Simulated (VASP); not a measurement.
# TlF (Fmmm) in VASP: notebook

The runs below take TlF through band structure, with PBE.

Everything below comes from runs of VASP 6.6.1. Logs are shortened: lines on timing, memory, paths and dates and some standing lists are left out, and cuts for length are marked.

**1. The crystal as given**

Symmetry: Fmmm, No. 69, orthorhombic system. The conventional cell has a = 5.180 Å, b = 5.495 Å, c = 6.080 Å, α = 90.00°, β = 90.00°, γ = 90.00°. Around Tl (site symmetry mmm) lie 4 F at 2.59 to 2.75 Å. F (site symmetry mmm) has 4 Tl at 2.59 to 2.75 Å as nearest neighbours.

**2. Band structure, PBE**

Input file INCAR:

```
  ALGO = Normal
  EDIFF = 1E-6
  ENCUT = 900
  GGA = PE
  ISIF = 2
  ISMEAR = -1
  LASPH = True
  LCHARG = False
  LREAL = False
  LWAVE = False
  NELM = 100
  PREC = Accurate
  SIGMA = 0.05
```

Input file KPOINTS:

```
k-points
0
Gamma
  8 8 8
```

Input file POSCAR:

```
TlF
1.0
    0.0000000000      2.7475000000      3.0400000000
    2.5900000000      0.0000000000      3.0400000000
    2.5900000000      2.7475000000      0.0000000000
Tl F
1 1
Direct
    0.0000000000      0.0000000000      0.0000000000
    0.5000000000      0.5000000000      0.5000000000
```

Input file KPOINTS_OPT:

```
path GYCDXGZD1HC,C1Z,XH1,HY,LG
20
line-mode
reciprocal
 0.0000000000  0.0000000000  0.0000000000  G
 0.5000000000  0.0000000000  0.5000000000  Y

 0.5000000000  0.0000000000  0.5000000000  Y
 0.5000000000  0.2093056757  0.7093056757  C

 0.5000000000  0.2093056757  0.7093056757  C
 0.1728759861  0.5000000000  0.6728759861  D

 0.1728759861  0.5000000000  0.6728759861  D
 0.0000000000  0.5000000000  0.5000000000  X

 0.0000000000  0.5000000000  0.5000000000  X
 0.0000000000  0.0000000000  0.0000000000  G

 0.0000000000  0.0000000000  0.0000000000  G
 0.5000000000  0.5000000000  0.0000000000  Z

 0.5000000000  0.5000000000  0.0000000000  Z
 0.8271240139  0.5000000000  0.3271240139  D1

 0.8271240139  0.5000000000  0.3271240139  D1
 0.7883557688  0.2883557688  0.5000000000  H

 0.7883557688  0.2883557688  0.5000000000  H
 0.5000000000  0.2093056757  0.7093056757  C

 0.5000000000  0.7906943243  0.2906943243  C1
 0.5000000000  0.5000000000  0.0000000000  Z

 0.0000000000  0.5000000000  0.5000000000  X
 0.2116442312  0.7116442312  0.5000000000  H1

 0.7883557688  0.2883557688  0.5000000000  H
 0.5000000000  0.0000000000  0.5000000000  Y

 0.5000000000  0.5000000000  0.5000000000  L
 0.0000000000  0.0000000000  0.0000000000  G
```

Potentials or basis: VASP PAW PBE potentials, release 64 (Tl_d_GW, F_GW).

Command:

```console
$ cat potpaw_PBE.64/Tl_d_GW/POTCAR potpaw_PBE.64/F_GW/POTCAR > POTCAR
$ mpirun -np 1 vasp_std > vasp.out
```

OUTCAR:

```text
EDIFF = 1E-6
   ENCUT = 900
   GGA = PE
   ISIF = 2
   ISMEAR = -1
   LASPH = True
   LREAL = False
   NELM = 100
   PREC = Accurate

 ion  position               nearest neighbor table
   1  0.000  0.000  0.000-
   2  0.500  0.500  0.500-

  LATTYP: Found a face centered orthorhombic cell.
 ALAT       =     5.1800000000
 B/A-ratio  =     1.0608108108
 C/A-ratio  =     1.1737451737

  Lattice vectors:

 A1 = (   0.0000000000,   2.7475000000,   3.0400000000)
 A2 = (   2.5900000000,   0.0000000000,   3.0400000000)
 A3 = (   2.5900000000,   2.7475000000,   0.0000000000)

Analysis of symmetry for initial positions (statically):
=====================================================================
 Subroutine PRICEL returns:
 Original cell was already a primitive cell.

 Routine SETGRP: Setting up the symmetry group for a
 face centered orthorhombic supercell.

 Subroutine GETGRP returns: Found  8 space group operations
 (whereof  8 operations were pure point group operations)
 out of a pool of  8 trial point group operations.

The static configuration has the point symmetry D_2h.

Analysis of symmetry for dynamics (positions and initial velocities):
=====================================================================
 Subroutine PRICEL returns:
 Original cell was already a primitive cell.

 Routine SETGRP: Setting up the symmetry group for a
 face centered orthorhombic supercell.

 Subroutine GETGRP returns: Found  8 space group operations
 (whereof  8 operations were pure point group operations)
 out of a pool of  8 trial point group operations.

The dynamic configuration has the point symmetry D_2h.

 Subroutine INISYM returns: Found  8 space group operations
 (whereof  8 operations are pure point group operations),
 and found     1 'primitive' translations

----------------------------------------------------------------------------------------

                                     Primitive cell

  volume of cell :      43.2654

  direct lattice vectors                    reciprocal lattice vectors
     0.000000000  2.747500000  3.040000000    -0.193050193  0.181983621  0.164473684
     2.590000000  0.000000000  3.040000000     0.193050193 -0.181983621  0.164473684
     2.590000000  2.747500000  0.000000000     0.193050193  0.181983621 -0.164473684

  length of vectors
     4.097603720  3.993707551  3.775825241     0.312150618  0.312150618  0.312150618

  position of ions in fractional coordinates (direct lattice)
     0.000000000  0.000000000  0.000000000
     0.500000000  0.500000000  0.500000000

  ion indices of the primitive-cell ions
   primitive index   ion index
                 1           1
                 2           2

----------------------------------------------------------------------------------------

 KPOINTS: k-points

Automatic generation of k-mesh.
 Grid dimensions read from file:
 generate k-points for:    8    8    8

 Generating k-lattice:

  Cartesian coordinates                     Fractional coordinates (reciprocal lattice)
    -0.024131274  0.022747953  0.020559211     0.125000000  0.000000000  0.000000000
     0.024131274 -0.022747953  0.020559211    -0.000000000  0.125000000 -0.000000000
     0.024131274  0.022747953 -0.020559211     0.000000000  0.000000000  0.125000000

  Length of vectors
     0.039018827  0.039018827  0.039018827

  Shift w.r.t. Gamma in fractional coordinates (k-lattice)
     0.000000000  0.000000000  0.000000000

 Subroutine IBZKPT returns following result:
 ===========================================

 Found     95 irreducible k-points:

 Following reciprocal coordinates:
            Coordinates               Weight
  0.000000  0.000000  0.000000      1.000000
  0.125000  0.000000 -0.000000      8.000000
  0.250000  0.000000 -0.000000      8.000000
  0.375000  0.000000 -0.000000      8.000000
  0.500000  0.000000 -0.000000      4.000000
  0.125000  0.125000  0.000000      2.000000
[... 16 lines left out ...]
  0.250000  0.000000  0.125000      8.000000
  0.375000  0.000000  0.125000      8.000000
 [... further k-points ...]
   k-points           NKPTS =     95   k-points in BZ     NKDIM =     95   number of bands    NBANDS=     15
   number of dos      NEDOS =    301   number of ions     NIONS =      2
   total plane-waves  NPLWV =  64000
   dimension x,y,z NGX =    40 NGY =   40 NGZ =   40
   dimension x,y,z NGXF=    80 NGYF=   80 NGZF=   80
   ions per type =               1   1
   NGX,Y,Z   is equivalent  to a cutoff of  16.23, 16.65, 17.61 a.u.
   NGXF,Y,Z  is equivalent  to a cutoff of  32.46, 33.30, 35.22 a.u.
 SYSTEM =  unknown system
   PREC   = accura    normal or accurate (medium, high low for compatibility)
   ISTART =      0    job   : 0-new  1-cont  2-samecut
   ICHARG =      2    charge: 1-file 2-atom 10-const
   ISPIN  =      1    spin polarized calculation?
   LNONCOLLINEAR =      F non collinear calculations
   LSORBIT =      F    spin-orbit coupling
   LASPH  =      T    aspherical Exc in radial PAW
   ENCUT  =  900.0 eV  66.15 Ry    8.13 a.u.  10.02  9.77  9.24*2*pi/ulx,y,z
   NELM   =    100;   NELMIN=  2; NELMDL= -5     # of ELM steps
   EDIFF  = 0.1E-05   stopping-criterion for ELM
   LREAL  =      F    real-space projection
   EDIFFG = 0.1E-04   stopping-criterion for IOM
   NSW    =      0    number of steps for IOM
   IBRION =     -1    ionic relax: 0-MD 1-quasi-New 2-CG
   NFREE  =      0    steps in history (QN), initial steepest desc. (CG)
   ISIF   =      2    stress and relaxation
   ISYM   =      2    0-nonsym 1-usesym 2-fastsym
   POTIM  = 0.5000    time-step for ionic-motion
   TEBEG  =    0.0;   TEEND  =   0.0 temperature during run
   PSTRESS=    0.0 pullay stress
   NELECT =      22.0000    total number of electrons
   NUPDOWN=      -1.0000    fix difference up-down
   EMIN   =  10.00;   EMAX   =-10.00  energy-range for DOS
   EFERMI =   0.00;   METHOD = LEGACY
   ISMEAR =    -1;   SIGMA  =   0.05  broadening in eV -4-tet -1-fermi 0-gaus
   EFERMI_NEDOS =   21; number of points for ismear=-14 and -15
   IALGO  =     38    algorithm
   IMIX   =      4    mixing-type and parameters
     AMIX     =   0.40;   BMIX     =  1.00
     AMIX_MAG =   1.60;   BMIX_MAG =  1.00
  volume/ion in A,a.u.               =      21.63       145.98
  Fermi-wavevector in a.u.,A,eV,Ry     =   1.306678  2.469264 23.230702  1.707408
  Thomas-Fermi vector in A             =   2.437464
   LORBIT       =      0    0 simple, 1 ext, 2 COOP (PROOUT), +10 PAW based schemes
   GGA     = PE    functional components
   LHFCALC =     F    Hartree Fock is set to
   AEXX    =    0.0000 exact exchange contribution
   IVDW    =     0    specifies the selected vdW correction
   LEPSILON=     F    determine dielectric tensor
   LRPA    =     F    only Hartree local field effects (RPA)
 non-spin polarized calculation
  energy-cutoff  :      900.00
  volume of cell :       43.27
 maximum number of plane-waves:      2676
   NGX = 19   NGY = 19   NGZ = 19

 number of electron      21.9999997 magnetization

 Free energy of the ion-electron system (eV)
  ---------------------------------------------------
  ext. energy  EPLUGINS =         0.00000000
  ---------------------------------------------------
  free energy    TOTEN  =        -7.36335549 eV

  energy without entropy =       -7.36335549  energy(sigma->0) =       -7.36335549

 E-fermi :   1.5520     XC(G=0):  -9.3285

 val. band max:        0.5551124244   @ k =   0.5000   0.0000  -0.0000
 cond. band min:       2.4905032460   @ k =   0.5000   0.0000  -0.0000
 fundamental gap:      1.9353908216
 Fermi energy:         1.5520383856

 k-point     1 :       0.0000    0.0000    0.0000
  band No.  band energies     occupation
      1    -124.3291      2.00000
      2     -20.7361      2.00000
      3      -9.0814      2.00000
      4      -9.0308      2.00000
      5      -9.0284      2.00000
      6      -9.0178      2.00000
      7      -8.8331      2.00000
      8      -4.4362      2.00000
      9      -2.4373      2.00000
     10      -2.2237      2.00000
     11      -2.0439      2.00000
     12       9.2018      0.00000
     13      10.4844      0.00000
     14      11.3204      0.00000
     15      12.8349      0.00000

 k-point     2 :       0.1250    0.0000   -0.0000
  band No.  band energies     occupation
      1    -124.3291      2.00000
      2     -20.7244      2.00000
      3      -9.0712      2.00000
      4      -9.0406      2.00000
      5      -9.0204      2.00000
      6      -9.0076      2.00000
      7      -8.8621      2.00000
      8      -4.5528      2.00000
      9      -2.2788      2.00000
     10      -2.1049      2.00000
     11      -1.9100      2.00000
     12       8.0797      0.00000
     13       9.4519      0.00000
     14      10.5905      0.00000
     15      12.1052      0.00000

 k-point     3 :       0.2500    0.0000   -0.0000
  band No.  band energies     occupation
      1    -124.3291      2.00000
      2     -20.6962      2.00000
      3      -9.0918      2.00000
      4      -9.0672      2.00000
      5      -9.0044      2.00000
      6      -8.9484      2.00000
      7      -8.9194      2.00000
      8      -4.7112      2.00000
      9      -2.0912      2.00000
     10      -2.0399      2.00000
     11      -1.1817      2.00000
     12       5.7352      0.00000
     13       8.2349      0.00000
     14       9.7000      0.00000
     15      11.6763      0.00000
[... 343 lines left out ...]
 k-point    23 :       0.2500    0.0000    0.1250
  band No.  band energies     occupation
      1    -124.3291      2.00000
      2     -20.7004      2.00000
      3      -9.0700      2.00000
      4      -9.0595      2.00000
      5      -9.0062      2.00000
      6      -8.9703      2.00000
      7      -8.8750      2.00000
      8      -4.5990      2.00000
      9      -2.3865      2.00000
     10      -2.0598      2.00000
     11      -1.1746      2.00000
     12       6.4290      0.00000
     13       7.9929      0.00000
     14       9.2807      0.00000
     15      11.6522      0.00000

 k-point    24 :       0.3750    0.0000    0.1250
  band No.  band energies     occupation
      1    -124.3291      2.00000
      2     -20.6738      2.00000
      3      -9.1039      2.00000
      4      -9.0742      2.00000
      5      -9.0055      2.00000
      6      -8.9293      2.00000
      7      -8.8779      2.00000
      8      -4.6438      2.00000
      9      -2.1702      2.00000
     10      -2.0536      2.00000
     11      -0.4520      2.00000
     12       4.3549      0.00000
     13       7.2043      0.00000
     14       8.5747      0.00000
     15      12.0716      0.00000

 [... further k-points ...]

------------------------ aborting loop because EDIFF is reached ----------------------------------------

  FORCE on cell =-STRESS in cart. coord.  units (eV):
  Direction    XX          YY          ZZ          XY          YZ          ZX
  --------------------------------------------------------------------------------------
  -------------------------------------------------------------------------------------
  Total        2.0870710      0.9217003     -0.0032754      0.0000000      0.0000000      0.0000000
  in kB       77.2870550     34.1318053     -0.1212920      0.0000000      0.0000000      0.0000000
  external PRESSURE =      37.0991895 kB  Pullay stress =       0.0000000 kB

 VOLUME and BASIS-vectors are now :
 -----------------------------------------------------------------------------
  energy-cutoff  :      900.00
  volume of cell :       43.27
      direct lattice vectors                 reciprocal lattice vectors
     0.000000000  2.747500000  3.040000000    -0.193050193  0.181983621  0.164473684
     2.590000000  0.000000000  3.040000000     0.193050193 -0.181983621  0.164473684
     2.590000000  2.747500000  0.000000000     0.193050193  0.181983621 -0.164473684

 POSITION                                       TOTAL-FORCE (eV/Angst)
 -----------------------------------------------------------------------------------
      0.00000      0.00000      0.00000         0.000000      0.000000      0.000000
      2.59000      2.74750      3.04000         0.000000      0.000000      0.000000
 -----------------------------------------------------------------------------------
    total drift:                                0.000000     -0.000000      0.000000

  FREE ENERGIE OF THE ION-ELECTRON SYSTEM (eV)
  ---------------------------------------------------
  free  energy   TOTEN  =        -7.3633554926 eV

  energy  without entropy=       -7.3633554925  energy(sigma->0) =       -7.36335549
```

Run time: 2.3 min. Hardware: 1 thread of Intel Xeon 6975P-C (Granite Rapids), shared host; peak memory 0.4 GiB.

Results:

```
Free energy             : -7.3634 eV
Pressure                : 3.7 GPa
Band gap on the k mesh  : 1.94 eV, direct
Band gap along the path : 1.94 eV, direct
```

Stress tensor (GPa, compression positive):
```
 7.73  0.00  0.00
 0.00  3.41  0.00
 0.00  0.00 -0.01
```

Levels at the corners of the path, in eV from the valence-band top:
| point | band 7 | band 8 | band 9 | band 10 | band 11 | band 12 | band 13 | band 14 | band 15 |
| --- | --- | --- | --- | --- | --- | --- | --- | --- | --- |
| Γ | -9.39 | -4.99 | -2.99 | -2.78 | -2.60 | 8.65 | 9.93 | 10.77 | 12.28 |
| Y | -9.31 | -3.86 | -3.46 | -2.81 | -2.50 | 3.97 | 6.52 | 7.39 | 8.87 |
| Y | -9.31 | -3.86 | -3.46 | -2.81 | -2.50 | 3.97 | 6.52 | 7.39 | 8.87 |
| C | -9.48 | -4.37 | -3.45 | -3.05 | -0.59 | 4.25 | 4.57 | 5.93 | 13.10 |
| C | -9.48 | -4.37 | -3.45 | -3.05 | -0.59 | 4.25 | 4.57 | 5.93 | 13.10 |
| D | -9.40 | -3.95 | -3.72 | -3.09 | -1.15 | 4.51 | 4.99 | 5.76 | 11.15 |
| D | -9.40 | -3.95 | -3.72 | -3.09 | -1.15 | 4.51 | 4.99 | 5.76 | 11.15 |
| X | -9.32 | -3.95 | -3.33 | -2.93 | -2.32 | 4.58 | 6.14 | 6.62 | 8.32 |
| X | -9.32 | -3.95 | -3.33 | -2.93 | -2.32 | 4.58 | 6.14 | 6.62 | 8.32 |
| Γ | -9.39 | -4.99 | -2.99 | -2.78 | -2.60 | 8.65 | 9.93 | 10.77 | 12.28 |
| Γ | -9.39 | -4.99 | -2.99 | -2.78 | -2.60 | 8.65 | 9.93 | 10.77 | 12.28 |
| Z | -9.34 | -3.71 | -3.23 | -2.97 | -2.92 | 3.10 | 7.66 | 8.06 | 9.63 |
| Z | -9.34 | -3.71 | -3.23 | -2.97 | -2.92 | 3.10 | 7.66 | 8.06 | 9.63 |
| D1 | -9.40 | -3.95 | -3.72 | -3.09 | -1.15 | 4.51 | 4.99 | 5.76 | 11.15 |
| D1 | -9.40 | -3.95 | -3.72 | -3.09 | -1.15 | 4.51 | 4.99 | 5.76 | 11.15 |
| H | -9.32 | -3.75 | -3.52 | -3.44 | -1.48 | 4.96 | 5.13 | 5.42 | 11.36 |
| H | -9.32 | -3.75 | -3.52 | -3.44 | -1.48 | 4.96 | 5.13 | 5.42 | 11.36 |
| C | -9.48 | -4.37 | -3.45 | -3.05 | -0.59 | 4.25 | 4.57 | 5.93 | 13.10 |
| C1 | -9.48 | -4.37 | -3.45 | -3.05 | -0.59 | 4.25 | 4.57 | 5.93 | 13.10 |
| Z | -9.34 | -3.71 | -3.23 | -2.97 | -2.92 | 3.10 | 7.66 | 8.06 | 9.63 |
| X | -9.32 | -3.95 | -3.33 | -2.93 | -2.32 | 4.58 | 6.14 | 6.62 | 8.32 |
| H1 | -9.32 | -3.75 | -3.52 | -3.44 | -1.48 | 4.96 | 5.13 | 5.42 | 11.36 |
| H | -9.32 | -3.75 | -3.52 | -3.44 | -1.48 | 4.96 | 5.13 | 5.42 | 11.36 |
| Y | -9.31 | -3.86 | -3.46 | -2.81 | -2.50 | 3.97 | 6.52 | 7.39 | 8.87 |
| L | -9.40 | -5.32 | -2.54 | -2.41 | 0.00 | 1.94 | 6.55 | 8.18 | 11.06 |
| Γ | -9.39 | -4.99 | -2.99 | -2.78 | -2.60 | 8.65 | 9.93 | 10.77 | 12.28 |

Caveat: spin-orbit coupling is left out, which as a rule narrows the gap of such compounds by several tenths of an eV. A hybrid or GW would open this gap; PBE tends to underestimate it.

[end of part 1 of 2]
